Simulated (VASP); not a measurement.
# BaScO2F (P4/mmm) in VASP: single point with PBEsol

Aim: the single point of BaScO2F with PBEsol.

Everything below comes from runs of VASP 6.6.1. Logs are shortened: lines on timing, memory, paths and dates and some standing lists are left out, and cuts for length are marked.

## 1. The cell of the first run

Symmetry: P4/mmm, No. 123, tetragonal system. The conventional cell has a = 4.207 Å, b = 4.207 Å, c = 4.211 Å, α = 90.00°, β = 90.00°, γ = 90.00°. Within 3.9 Å of Ba (site symmetry 4/mmm) lie 4 F at 2.97 Å and 8 O at 2.98 Å and 8 Sc at 3.64 Å. Sc (site symmetry 4/mmm) has 4 O at 2.10 Å and 2 F at 2.11 Å within 2.8 Å. Within 2.8 Å of O (site symmetry mmm) lie 2 Sc at 2.10 Å. F (site symmetry 4/mmm) has 2 Sc at 2.11 Å within 2.8 Å.

## 2. Single point, PBEsol

Input file INCAR:

```
SYSTEM = BaScO2F
  ALGO = Normal
  EDIFF = 1E-6
  ENCUT = 1350
  GGA = PS
  GGA_COMPAT = .FALSE.
  ISIF = 2
  ISMEAR = 0
  LASPH = .TRUE.
  LCHARG = .FALSE.
  LREAL = .FALSE.
  LWAVE = .FALSE.
  NBANDS = 28
  NELM = 120
  PREC = Accurate
  SIGMA = 0.05
```

Input file KPOINTS:

```
k-points
0
G
  6 6 6
  0 0 0
```

Input file POSCAR:

```
BaScO2F
1.0
    4.2069470000      0.0000000000      0.0000000000
    0.0000000000      4.2069470000      0.0000000000
    0.0000000000      0.0000000000      4.2114130000
Ba Sc O F
1 1 2 1
Direct
    0.5000000000      0.5000000000      0.5000000000
    0.0000000000      0.0000000000      0.0000000000
    0.5000000000      0.0000000000      0.0000000000
    0.0000000000      0.5000000000      0.0000000000
    0.0000000000      0.0000000000      0.5000000000
```

Potentials or basis: VASP PAW PBE potentials, release 64 (Ba_sv, Sc_sv, O_h, F_h).

The run is started by

```bash
$ cat potpaw_PBE.64/Ba_sv/POTCAR potpaw_PBE.64/Sc_sv/POTCAR potpaw_PBE.64/O_h/POTCAR potpaw_PBE.64/F_h/POTCAR > POTCAR
$ mpirun -np 1 vasp_std > vasp.out
```

OUTCAR:

```text
SYSTEM = BaScO2F
   EDIFF = 1E-6
   ENCUT = 1350
   GGA = PS
   ISIF = 2
   ISMEAR = 0
   LASPH = .TRUE.
   LREAL = .FALSE.
   NELM = 120
   PREC = Accurate

 ion  position               nearest neighbor table
   1  0.500  0.500  0.500-   5 2.97   5 2.97   5 2.97   5 2.97   4 2.98   3 2.98   4 2.98   3 2.98
                             4 2.98   3 2.98   4 2.98   3 2.98   2 3.64   2 3.64   2 3.64   2 3.64
   2  0.000  0.000  0.000-   3 2.10   4 2.10   4 2.10   3 2.10   5 2.11   5 2.11   1 3.64   1 3.64
                             1 3.64   1 3.64   1 3.64   1 3.64   1 3.64   1 3.64
   3  0.500  0.000  0.000-   2 2.10   2 2.10   1 2.98   1 2.98   1 2.98   1 2.98
   4  0.000  0.500  0.000-   2 2.10   2 2.10   1 2.98   1 2.98   1 2.98   1 2.98
   5  0.000  0.000  0.500-   2 2.11   2 2.11   1 2.97   1 2.97   1 2.97   1 2.97

  LATTYP: Found a simple tetragonal cell.
 ALAT       =     4.2069470000
 C/A-ratio  =     1.0010615774

  Lattice vectors:

 A1 = (   4.2069470000,   0.0000000000,   0.0000000000)
 A2 = (   0.0000000000,   4.2069470000,   0.0000000000)
 A3 = (   0.0000000000,   0.0000000000,   4.2114130000)

Analysis of symmetry for initial positions (statically):
=====================================================================
 Subroutine PRICEL returns:
 Original cell was already a primitive cell.

 Routine SETGRP: Setting up the symmetry group for a
 simple tetragonal supercell.

 Subroutine GETGRP returns: Found 16 space group operations
 (whereof 16 operations were pure point group operations)
 out of a pool of 16 trial point group operations.

The static configuration has the point symmetry D_4h.

Analysis of symmetry for dynamics (positions and initial velocities):
=====================================================================
 Subroutine PRICEL returns:
 Original cell was already a primitive cell.

 Routine SETGRP: Setting up the symmetry group for a
 simple tetragonal supercell.

 Subroutine GETGRP returns: Found 16 space group operations
 (whereof 16 operations were pure point group operations)
 out of a pool of 16 trial point group operations.

The dynamic configuration has the point symmetry D_4h.

 Subroutine INISYM returns: Found 16 space group operations
 (whereof 16 operations are pure point group operations),
 and found     1 'primitive' translations

----------------------------------------------------------------------------------------

                                     Primitive cell

[... 90 lines left out ...]
   ISPIN  =      1    spin polarized calculation?
   LNONCOLLINEAR =      F non collinear calculations
   LSORBIT =      F    spin-orbit coupling
   LASPH  =      T    aspherical Exc in radial PAW
   ENCUT  = 1350.0 eV  99.22 Ry    9.96 a.u.  12.60 12.60 12.62*2*pi/ulx,y,z
   NELM   =    120;   NELMIN=  2; NELMDL= -5     # of ELM steps
   EDIFF  = 0.1E-05   stopping-criterion for ELM
   LREAL  =      F    real-space projection
[... 7 lines left out ...]
   TEBEG  =    0.0;   TEEND  =   0.0 temperature during run
   PSTRESS=    0.0 pullay stress
   NELECT =      40.0000    total number of electrons
   NUPDOWN=      -1.0000    fix difference up-down
   EMIN   =  10.00;   EMAX   =-10.00  energy-range for DOS
   EFERMI =   0.00;   METHOD = LEGACY
   ISMEAR =     0;   SIGMA  =   0.05  broadening in eV -4-tet -1-fermi 0-gaus
   EFERMI_NEDOS =   21; number of points for ismear=-14 and -15
   IALGO  =     38    algorithm
   IMIX   =      4    mixing-type and parameters
     AMIX     =   0.40;   BMIX     =  1.00
     AMIX_MAG =   1.60;   BMIX_MAG =  1.00
  volume/ion in A,a.u.               =      14.91       100.60
  Fermi-wavevector in a.u.,A,eV,Ry     =   1.330375  2.514045 24.080932  1.769899
  Thomas-Fermi vector in A             =   2.459467
   LORBIT       =      0    0 simple, 1 ext, 2 COOP (PROOUT), +10 PAW based schemes
   GGA     = PS    functional components
   LHFCALC =     F    Hartree Fock is set to
   AEXX    =    0.0000 exact exchange contribution
   IVDW    =     0    specifies the selected vdW correction
   LEPSILON=     F    determine dielectric tensor
   LRPA    =     F    only Hartree local field effects (RPA)
 non-spin polarized calculation
 Gauss-broadening in eV      SIGMA  =   0.05
  energy-cutoff  :     1350.00
  volume of cell :       74.54
 maximum number of plane-waves:      8480
   NGX = 25   NGY = 25   NGZ = 25

 number of electron      40.0000001 magnetization

 Free energy of the ion-electron system (eV)
  ---------------------------------------------------
  ext. energy  EPLUGINS =         0.00000000
  ---------------------------------------------------
  free energy    TOTEN  =       -38.29534452 eV

  energy without entropy =      -38.29534452  energy(sigma->0) =      -38.29534452

 E-fermi :   3.3687     XC(G=0): -10.6395

 val. band max:        3.0694746808   @ k =   0.5000   0.5000   0.5000
 cond. band min:       6.0168953315   @ k =   0.0000   0.0000   0.0000
 fundamental gap:      2.9474206506
 Fermi energy:         3.3686829981

 k-point     1 :       0.0000    0.0000    0.0000
  band No.  band energies     occupation
      1     -44.7943      2.00000
      2     -23.8239      2.00000
      3     -23.4629      2.00000
      4     -23.4629      2.00000
      5     -23.2352      2.00000
      6     -20.9743      2.00000
[... 733 lines left out ...]
     27      10.1982      0.00000
     28      10.7690      0.00000

 [... further k-points ...]

------------------------ aborting loop because EDIFF is reached ----------------------------------------

  FORCE on cell =-STRESS in cart. coord.  units (eV):
  Direction    XX          YY          ZZ          XY          YZ          ZX
  --------------------------------------------------------------------------------------
  -------------------------------------------------------------------------------------
  Total       -2.2183668     -2.2183668     -2.2469920      0.0000000     -0.0000000      0.0000000
  in kB      -47.6850265    -47.6850265    -48.3003416      0.0000000     -0.0000000      0.0000000
  external PRESSURE =     -47.8901315 kB  Pullay stress =       0.0000000 kB

 VOLUME and BASIS-vectors are now :
 -----------------------------------------------------------------------------
  energy-cutoff  :     1350.00
  volume of cell :       74.54
      direct lattice vectors                 reciprocal lattice vectors
     4.206947000  0.000000000  0.000000000     0.237702068  0.000000000  0.000000000
     0.000000000  4.206947000  0.000000000     0.000000000  0.237702068  0.000000000
     0.000000000  0.000000000  4.211413000     0.000000000  0.000000000  0.237449996

 POSITION                                       TOTAL-FORCE (eV/Angst)
 -----------------------------------------------------------------------------------
      2.10347      2.10347      2.10571         0.000000      0.000000      0.000000
      0.00000      0.00000      0.00000         0.000000      0.000000      0.000000
      2.10347      0.00000      0.00000         0.000000      0.000000      0.000000
      0.00000      2.10347      0.00000         0.000000      0.000000      0.000000
      0.00000      0.00000      2.10571         0.000000      0.000000      0.000000
 -----------------------------------------------------------------------------------
    total drift:                                0.000000      0.000000     -0.000000

  FREE ENERGIE OF THE ION-ELECTRON SYSTEM (eV)
  ---------------------------------------------------
  free  energy   TOTEN  =       -38.2953445159 eV

  energy  without entropy=      -38.2953445159  energy(sigma->0) =      -38.29534452
```

OSZICAR:

```text
N       E                     dE             d eps       ncg     rms          rms(c)
DAV:   1     0.706979722629E+03    0.70698E+03   -0.32717E+04  2248   0.302E+03
DAV:   2     0.106070740144E+03   -0.60091E+03   -0.58262E+03  2248   0.629E+02
DAV:   3    -0.332353018921E+02   -0.13931E+03   -0.13247E+03  3620   0.218E+02
DAV:   4    -0.449293816932E+02   -0.11694E+02   -0.11633E+02  3600   0.722E+01
DAV:   5    -0.451283153544E+02   -0.19893E+00   -0.19836E+00  3460   0.829E+00    0.178E+01
DAV:   6    -0.385881119143E+02    0.65402E+01   -0.36179E+01  3908   0.448E+01    0.861E+00
DAV:   7    -0.384073560190E+02    0.18076E+00   -0.25115E+00  3424   0.953E+00    0.484E+00
DAV:   8    -0.383077760088E+02    0.99580E-01   -0.67141E-01  3592   0.784E+00    0.924E-01
DAV:   9    -0.382966402578E+02    0.11136E-01   -0.43593E-02  3372   0.161E+00    0.398E-01
DAV:  10    -0.382952735983E+02    0.13667E-02   -0.20284E-02  3580   0.119E+00    0.117E-01
DAV:  11    -0.382953128622E+02   -0.39264E-04   -0.20137E-03  3364   0.318E-01    0.504E-02
DAV:  12    -0.382953640638E+02   -0.51202E-04   -0.44939E-04  3568   0.192E-01    0.347E-02
DAV:  13    -0.382953443713E+02    0.19693E-04   -0.14257E-04  3668   0.981E-02    0.447E-03
DAV:  14    -0.382953445159E+02   -0.14456E-06   -0.88650E-06  3308   0.282E-02
   1 F= -.38295345E+02 E0= -.38295345E+02  d E =-.368111E-19
```

stdout:

```text
POSCAR found type information on POSCAR BaScO F
 POSCAR found :  4 types and       5 ions
 scaLAPACK will be used
 -----------------------------------------------------------------------------
|                                                                             |
|                                                                             |
|     You enforced a specific xc type in the INCAR file but a different       |
|     I HOPE YOU KNOW WHAT YOU ARE DOING!                                     |
|                                                                             |
 -----------------------------------------------------------------------------

 LDA part: xc-table for (Slater+PW92), standard interpolation
 POSCAR, INCAR and KPOINTS ok, starting setup
 FFT: planning ... GRIDC
 FFT: planning ... GRID_SOFT
 FFT: planning ... GRID
 WAVECAR not read
 entering main loop
```

Wall time 5.7 min (1 thread of AMD EPYC 7R43 (Zen 3), shared host); peak memory 0.55 GiB.

Results:

* Free energy: -38.2953 eV
* Pressure: -4.8 GPa
* Band gap on the k mesh: 2.95 eV (least direct gap 3.33 eV)

Caveat: the cell stands under tension; the PAW data sets were made with another functional, which shifts forces and pressure a little; spin-orbit coupling is left out, which moves the levels of the heavy elements. A k mesh can miss the band edges.
